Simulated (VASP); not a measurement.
# Li2Mg (P-62m) in VASP: single point with PBEsol

Aim: the single point of Li2Mg with PBEsol.

Everything below comes from runs of VASP 6.6.1. Logs are shortened: lines on timing, memory, paths and dates and some standing lists are left out, and cuts for length are marked.

**1. The cell of the first run**

Symmetry: P-62m, No. 189, hexagonal system. The conventional cell has a = 5.296 Å, b = 5.296 Å, c = 5.063 Å, α = 90.00°, β = 90.00°, γ = 120.00°. Within 4.0 Å of Li (site symmetry m2m) lie 8 Li at 3.06 to 3.09 Å and 4 Mg at 3.09 Å. Li (site symmetry -62m) has 6 Mg at 3.06 Å and 6 Li at 3.09 Å within 4.0 Å. Mg (site symmetry -6) has 9 Li at 3.06 to 3.09 Å and 3 Mg at 3.06 Å within 4.0 Å.

**2. Single point, PBEsol**

File INCAR:

```
PREC = Accurate
ENCUT = 520
EDIFF = 1E-6
ISMEAR = -1
SIGMA = 0.15
LREAL = False
LASPH = True
NELM = 100
ALGO = Normal
ISIF = 2
LWAVE = False
LCHARG = True
GGA = PS
LELF = True
LVHAR = True
NBANDS = 17
```

File KPOINTS:

```
Automatic mesh
0
Gamma
  5 5 5
```

File POSCAR:

```
Li2Mg
1.0
    5.2964820000      0.0000000000      0.0000000000
   -2.6482410000      4.5868880000      0.0000000000
    0.0000000000      0.0000000000      5.0626680000
Li Mg
4 2
Direct
    0.6668550000      0.0000000000      0.0000000000
    0.3331450000      0.3331450000      0.0000000000
    0.0000000000      0.6668550000      0.0000000000
    0.0000000000      0.0000000000      0.5000000000
    0.6666670000      0.3333330000      0.5000000000
    0.3333330000      0.6666670000      0.5000000000
```

Potentials or basis: VASP PAW PBE potentials, release 64 (Li_sv, Mg).

Started as:

```bash
$ cat potpaw_PBE.64/Li_sv/POTCAR potpaw_PBE.64/Mg/POTCAR > POTCAR
$ mpirun -np 1 vasp_std > vasp.out
```

OUTCAR:

```text
PREC = Accurate
   ENCUT = 520
   EDIFF = 1E-6
   ISMEAR = -1
   LREAL = False
   LASPH = True
   NELM = 100
   ISIF = 2
   GGA = PS

 ion  position               nearest neighbor table
   1  0.667  0.000  0.000-   5 3.09   5 3.09   6 3.09   6 3.09
   2  0.333  0.333  0.000-   5 3.09   5 3.09   6 3.09   6 3.09
   3  0.000  0.667  0.000-   6 3.09   6 3.09   5 3.09   5 3.09
   4  0.000  0.000  0.500-   5 3.06   6 3.06   5 3.06   6 3.06   5 3.06   6 3.06
   5  0.667  0.333  0.500-   4 3.06   6 3.06   6 3.06   4 3.06   4 3.06   6 3.06   1 3.09   1 3.09
                             3 3.09   3 3.09   2 3.09   2 3.09
   6  0.333  0.667  0.500-   4 3.06   5 3.06   5 3.06   4 3.06   4 3.06   5 3.06   3 3.09   3 3.09
                             1 3.09   1 3.09   2 3.09   2 3.09

  LATTYP: Found a hexagonal cell.
 ALAT       =     5.2964820000
 C/A-ratio  =     0.9558548486

  Lattice vectors:

 A1 = (   5.2964820000,   0.0000000000,   0.0000000000)
 A2 = (  -2.6482410000,   4.5868880000,   0.0000000000)
 A3 = (   0.0000000000,   0.0000000000,   5.0626680000)

Analysis of symmetry for initial positions (statically):
=====================================================================
 Subroutine PRICEL returns:
 Original cell was already a primitive cell.

 Routine SETGRP: Setting up the symmetry group for a
 hexagonal supercell.

 Subroutine GETGRP returns: Found 12 space group operations
 (whereof 12 operations were pure point group operations)
 out of a pool of 24 trial point group operations.

The static configuration has the point symmetry D_3h.

Analysis of symmetry for dynamics (positions and initial velocities):
=====================================================================
 Subroutine PRICEL returns:
 Original cell was already a primitive cell.

 Routine SETGRP: Setting up the symmetry group for a
 hexagonal supercell.

 Subroutine GETGRP returns: Found 12 space group operations
 (whereof 12 operations were pure point group operations)
 out of a pool of 24 trial point group operations.

The dynamic configuration has the point symmetry D_3h.

 Subroutine INISYM returns: Found 12 space group operations
 (whereof 12 operations are pure point group operations),
 and found     1 'primitive' translations

----------------------------------------------------------------------------------------

                                     Primitive cell

  volume of cell :     122.9943

  direct lattice vectors                    reciprocal lattice vectors
     5.296482000  0.000000000  0.000000000     0.188804569  0.109006368  0.000000000
    -2.648241000  4.586888000  0.000000000     0.000000000  0.218012735  0.000000000
     0.000000000  0.000000000  5.062668000     0.000000000  0.000000000  0.197524309

  length of vectors
     5.296482000  5.296482032  5.062668000     0.218012737  0.218012735  0.197524309

  position of ions in fractional coordinates (direct lattice)
     0.666855000  0.000000000  0.000000000
     0.333145000  0.333145000  0.000000000
     0.000000000  0.666855000  0.000000000
     0.000000000  0.000000000  0.500000000
     0.666667000  0.333333000  0.500000000
     0.333333000  0.666667000  0.500000000

  ion indices of the primitive-cell ions
   primitive index   ion index
                 1           1
                 2           2
                 3           3
                 4           4
                 5           5
                 6           6

----------------------------------------------------------------------------------------

 KPOINTS: Automatic mesh

Automatic generation of k-mesh.
 Grid dimensions read from file:
 generate k-points for:    5    5    5

 Generating k-lattice:

  Cartesian coordinates                     Fractional coordinates (reciprocal lattice)
     0.037760914  0.021801274  0.000000000     0.200000000  0.000000000  0.000000000
     0.000000000  0.043602547  0.000000000     0.000000000  0.200000000  0.000000000
     0.000000000  0.000000000  0.039504862     0.000000000  0.000000000  0.200000000

  Length of vectors
     0.043602547  0.043602547  0.039504862

  Shift w.r.t. Gamma in fractional coordinates (k-lattice)
     0.000000000  0.000000000  0.000000000

 Subroutine IBZKPT returns following result:
 ===========================================

 Found     15 irreducible k-points:

 Following reciprocal coordinates:
            Coordinates               Weight
  0.000000  0.000000  0.000000      1.000000
  0.200000 -0.000000  0.000000      6.000000
  0.400000  0.000000  0.000000      6.000000
  0.200000  0.200000  0.000000      6.000000
  0.400000  0.200000  0.000000      6.000000
  0.000000  0.000000  0.200000      2.000000
  0.200000 -0.000000  0.200000     12.000000
  0.400000  0.000000  0.200000     12.000000
  0.200000  0.200000  0.200000     12.000000
  0.400000  0.200000  0.200000     12.000000
  0.000000  0.000000  0.400000      2.000000
  0.200000 -0.000000  0.400000     12.000000
  0.400000  0.000000  0.400000     12.000000
  0.200000  0.200000  0.400000     12.000000
  0.400000  0.200000  0.400000     12.000000
   k-points           NKPTS =     15   k-points in BZ     NKDIM =     15   number of bands    NBANDS=     17
   number of dos      NEDOS =    301   number of ions     NIONS =      6
   total plane-waves  NPLWV =  64000
   dimension x,y,z NGX =    40 NGY =   40 NGZ =   40
   dimension x,y,z NGXF=    80 NGYF=   80 NGZF=   80
   ions per type =               4   2
   NGX,Y,Z   is equivalent  to a cutoff of  12.56, 12.56, 13.14 a.u.
   NGXF,Y,Z  is equivalent  to a cutoff of  25.11, 25.11, 26.27 a.u.
 SYSTEM =  unknown system
   PREC   = accura    normal or accurate (medium, high low for compatibility)
   ISTART =      0    job   : 0-new  1-cont  2-samecut
   ICHARG =      2    charge: 1-file 2-atom 10-const
   ISPIN  =      1    spin polarized calculation?
   LNONCOLLINEAR =      F non collinear calculations
   LSORBIT =      F    spin-orbit coupling
   LASPH  =      T    aspherical Exc in radial PAW
   ENCUT  =  520.0 eV  38.22 Ry    6.18 a.u.   9.85  9.85  9.41*2*pi/ulx,y,z
   NELM   =    100;   NELMIN=  2; NELMDL= -5     # of ELM steps
   EDIFF  = 0.1E-05   stopping-criterion for ELM
   LREAL  =      F    real-space projection
   EDIFFG = 0.1E-04   stopping-criterion for IOM
   NSW    =      0    number of steps for IOM
   IBRION =     -1    ionic relax: 0-MD 1-quasi-New 2-CG
   NFREE  =      0    steps in history (QN), initial steepest desc. (CG)
   ISIF   =      2    stress and relaxation
   ISYM   =      2    0-nonsym 1-usesym 2-fastsym
   POTIM  = 0.5000    time-step for ionic-motion
   TEBEG  =    0.0;   TEEND  =   0.0 temperature during run
   PSTRESS=    0.0 pullay stress
   NELECT =      16.0000    total number of electrons
   NUPDOWN=      -1.0000    fix difference up-down
   EMIN   =  10.00;   EMAX   =-10.00  energy-range for DOS
   EFERMI =   0.00;   METHOD = LEGACY
   ISMEAR =    -1;   SIGMA  =   0.15  broadening in eV -4-tet -1-fermi 0-gaus
   EFERMI_NEDOS =   21; number of points for ismear=-14 and -15
   IALGO  =     38    algorithm
   IMIX   =      4    mixing-type and parameters
     AMIX     =   0.40;   BMIX     =  1.00
     AMIX_MAG =   1.60;   BMIX_MAG =  1.00
  volume/ion in A,a.u.               =      20.50       138.33
  Fermi-wavevector in a.u.,A,eV,Ry     =   0.829507  1.567540  9.361911  0.688081
  Thomas-Fermi vector in A             =   1.942065
   LORBIT       =      0    0 simple, 1 ext, 2 COOP (PROOUT), +10 PAW based schemes
   GGA     = PS    functional components
   LHFCALC =     F    Hartree Fock is set to
   AEXX    =    0.0000 exact exchange contribution
   IVDW    =     0    specifies the selected vdW correction
   LEPSILON=     F    determine dielectric tensor
   LRPA    =     F    only Hartree local field effects (RPA)
 non-spin polarized calculation
  energy-cutoff  :      520.00
  volume of cell :      122.99
 maximum number of plane-waves:      3330
 NGX is ok and might be reduce to    40
   NGX = 19   NGY = 19   NGZ = 19

 number of electron      16.0000019 magnetization

 Free energy of the ion-electron system (eV)
  ---------------------------------------------------
  ext. energy  EPLUGINS =         0.00000000
  ---------------------------------------------------
  free energy    TOTEN  =       -11.58161919 eV

  energy without entropy =      -11.36675686  energy(sigma->0) =      -11.47418802

 E-fermi :   1.3890     XC(G=0):  -7.6716

 val. band max:        1.3794729714   @ k =   0.2000  -0.0000   0.2000
 cond. band min:       1.4616315609   @ k =   0.4000   0.0000   0.0000
 fundamental gap:      0.0821585896
 Fermi energy:         1.3890428223

 k-point     1 :       0.0000    0.0000    0.0000
  band No.  band energies     occupation
      1     -44.4472      2.00000
      2     -44.4325      2.00000
      3     -44.4325      2.00000
      4     -44.3453      2.00000
      5      -3.7376      2.00000
      6       0.6979      1.98025
[... 9 lines left out ...]
     16       7.0778      0.00000
     17       7.0778      0.00000

 k-point     2 :       0.2000   -0.0000    0.0000
  band No.  band energies     occupation
      1     -44.4456      2.00000
      2     -44.4335      2.00000
      3     -44.4331      2.00000
      4     -44.3453      2.00000
      5      -3.4976      2.00000
      6       0.2140      1.99921
[... 9 lines left out ...]
     16       6.6416      0.00000
     17       6.9521      0.00000

 k-point     3 :       0.4000    0.0000    0.0000
  band No.  band energies     occupation
      1     -44.4415      2.00000
      2     -44.4368      2.00000
      3     -44.4340      2.00000
      4     -44.3453      2.00000
      5      -2.8133      2.00000
      6      -1.4088      2.00000
[... 9 lines left out ...]
     16       6.3981      0.00000
     17       7.6114      0.00000

 k-point     4 :       0.2000    0.2000    0.0000
  band No.  band energies     occupation
      1     -44.4427      2.00000
      2     -44.4348      2.00000
      3     -44.4347      2.00000
      4     -44.3453      2.00000
      5      -3.0268      2.00000
      6      -0.7604      2.00000
[... 9 lines left out ...]
     16       7.1933      0.00000
     17       7.5802      0.00000

 k-point     5 :       0.4000    0.2000    0.0000
  band No.  band energies     occupation
      1     -44.4386      2.00000
      2     -44.4383      2.00000
      3     -44.4353      2.00000
      4     -44.3452      2.00000
      5      -2.3173      2.00000
      6      -1.7759      2.00000
[... 9 lines left out ...]
     16       6.7439      0.00000
     17       8.1459      0.00000

 k-point     6 :       0.0000    0.0000    0.2000
  band No.  band energies     occupation
      1     -44.4472      2.00000
      2     -44.4324      2.00000
      3     -44.4324      2.00000
      4     -44.3453      2.00000
      5      -3.5846      2.00000
      6      -0.2605      1.99997
[... 9 lines left out ...]
     16       6.1101      0.00000
     17       6.7993      0.00000
[... 101 lines left out ...]
 k-point    12 :       0.2000   -0.0000    0.4000
  band No.  band energies     occupation
      1     -44.4454      2.00000
      2     -44.4334      2.00000
      3     -44.4330      2.00000
      4     -44.3455      2.00000
      5      -2.9818      2.00000
      6      -1.0847      2.00000
[... 9 lines left out ...]
     16       6.8637      0.00000
     17       7.1394      0.00000

 k-point    13 :       0.4000    0.0000    0.4000
  band No.  band energies     occupation
      1     -44.4413      2.00000
      2     -44.4367      2.00000
      3     -44.4340      2.00000
      4     -44.3455      2.00000
      5      -2.2773      2.00000
      6      -0.8005      2.00000
[... 9 lines left out ...]
     16       7.7613      0.00000
     17       8.6120      0.00000

 k-point    14 :       0.2000    0.2000    0.4000
  band No.  band energies     occupation
      1     -44.4426      2.00000
      2     -44.4347      2.00000
      3     -44.4347      2.00000
      4     -44.3455      2.00000
      5      -2.4945      2.00000
      6      -0.6448      2.00000
[... 9 lines left out ...]
     16       7.9365      0.00000
     17       8.2382      0.00000

 k-point    15 :       0.4000    0.2000    0.4000
  band No.  band energies     occupation
      1     -44.4383      2.00000
      2     -44.4383      2.00000
      3     -44.4353      2.00000
      4     -44.3455      2.00000
      5      -1.7727      2.00000
      6      -1.1801      2.00000
[... 9 lines left out ...]
     16       7.5080      0.00000
     17       8.7431      0.00000

------------------------ aborting loop because EDIFF is reached ----------------------------------------

  FORCE on cell =-STRESS in cart. coord.  units (eV):
  Direction    XX          YY          ZZ          XY          YZ          ZX
  --------------------------------------------------------------------------------------
  -------------------------------------------------------------------------------------
  Total        0.0464326      0.0464326     -0.2282673      0.0000000      0.0000000      0.0000000
  in kB        0.6048516      0.6048516     -2.9735091      0.0000000      0.0000000      0.0000000
  external PRESSURE =      -0.5879353 kB  Pullay stress =       0.0000000 kB

 VOLUME and BASIS-vectors are now :
 -----------------------------------------------------------------------------
  energy-cutoff  :      520.00
  volume of cell :      122.99
      direct lattice vectors                 reciprocal lattice vectors
     5.296482000  0.000000000  0.000000000     0.188804569  0.109006368  0.000000000
    -2.648241000  4.586888000  0.000000000     0.000000000  0.218012735  0.000000000
     0.000000000  0.000000000  5.062668000     0.000000000  0.000000000  0.197524309

 POSITION                                       TOTAL-FORCE (eV/Angst)
 -----------------------------------------------------------------------------------
      3.53199      0.00000      0.00000        -0.016211      0.000000     -0.000000
      0.88225      1.52810      0.00000         0.008106      0.014039      0.000000
     -1.76599      3.05879      0.00000         0.008106     -0.014039      0.000000
      0.00000      0.00000      2.53133        -0.000000      0.000000     -0.000000
      2.64824      1.52896      2.53133        -0.000000      0.000000     -0.000000
     -0.00000      3.05793      2.53133        -0.000000      0.000000     -0.000000
 -----------------------------------------------------------------------------------
    total drift:                               -0.000001     -0.000002      0.000000

  FREE ENERGIE OF THE ION-ELECTRON SYSTEM (eV)
  ---------------------------------------------------
  free  energy   TOTEN  =       -11.5816191856 eV

  energy  without entropy=      -11.3667568616  energy(sigma->0) =      -11.47418802
```

Wall time 22 s (1 thread of Intel Xeon Platinum 8375C at 2.90GHz (Ice Lake), shared host); peak memory 0.24 GiB.

What came out:

```
Free energy            : -11.5816 eV
Largest force          : 0.016 eV/Å
Band gap on the k mesh : zero (bands 8 and 9 overlap by 2.23 eV)
```

Forces in eV/Å, atoms in the order of the input:
```
Li  -0.016  0.000  0.000
Li   0.008  0.014  0.000
Li   0.008 -0.014  0.000
Li   0.000  0.000  0.000
Mg   0.000  0.000  0.000
Mg   0.000  0.000  0.000
```

Levels at points of the mesh, in eV from the Fermi level:
```tsv
k point	band 5	band 6	band 7	band 8	band 9	band 10	band 11	band 12
(0.00, 0.00, 0.00)	-5.13	-0.69	0.65	0.65	0.85	1.33	1.33	1.36
```

Caveat: the cutoff is under 1.25 times the usual one of these potentials, so pressure, stress and relaxed cells hold a basis-set (Pulay) error; the PAW data sets were made with another functional, which shifts forces and pressure a little.
